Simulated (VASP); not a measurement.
Na$_{2}$O (antifluorite): computed properties

Calculation: PBEsol GGA, VASP's PBE PAW potentials (set 64) (plane waves; VASP 6.6.1).

```
Property                                                                                                              Value
---------------------------------------------  ----------------------------------------------------------------------------
space group                                                                                                     Fm-3m (225)
cell                                           a = 5.5365 Å, b = 5.5365 Å, c = 5.5365 Å, α = 90.00°, β = 90.00°, γ = 90.00°
volume per atom                                                                                              14.14 Å^3/atom
band gap (over mesh and band path)                                                                                  1.93 eV
smallest direct gap (over mesh and band path)                                                                       1.94 eV
density                                                                                                          2.43 g/cm³
optical Γ-point spectrum                                                                            241 (×3), 280 (×3) cm⁻¹
```

```xyz
3
Lattice="0.0000 2.7683 2.7683 2.7683 0.0000 2.7683 2.7683 2.7683 0.0000" Properties=species:S:1:pos:R:3 pbc="T T T"
Na     1.3841     1.3841     1.3841
Na     4.1524     4.1524     4.1524
O      0.0000     0.0000     0.0000
```

Measured: a 5.550 Å (computed value off by -0.2 %), as given by Alok Shukla et al., The Journal of Chemical Physics (1998), arXiv:cond-mat/9803380. The calculation is for a static lattice, while the measured a holds thermal and zero-point effects, which are part of the difference.

The compound is Na2O in the antifluorite structure. It was relaxed first. Symmetry was kept, so distortions that lower it aren't found.
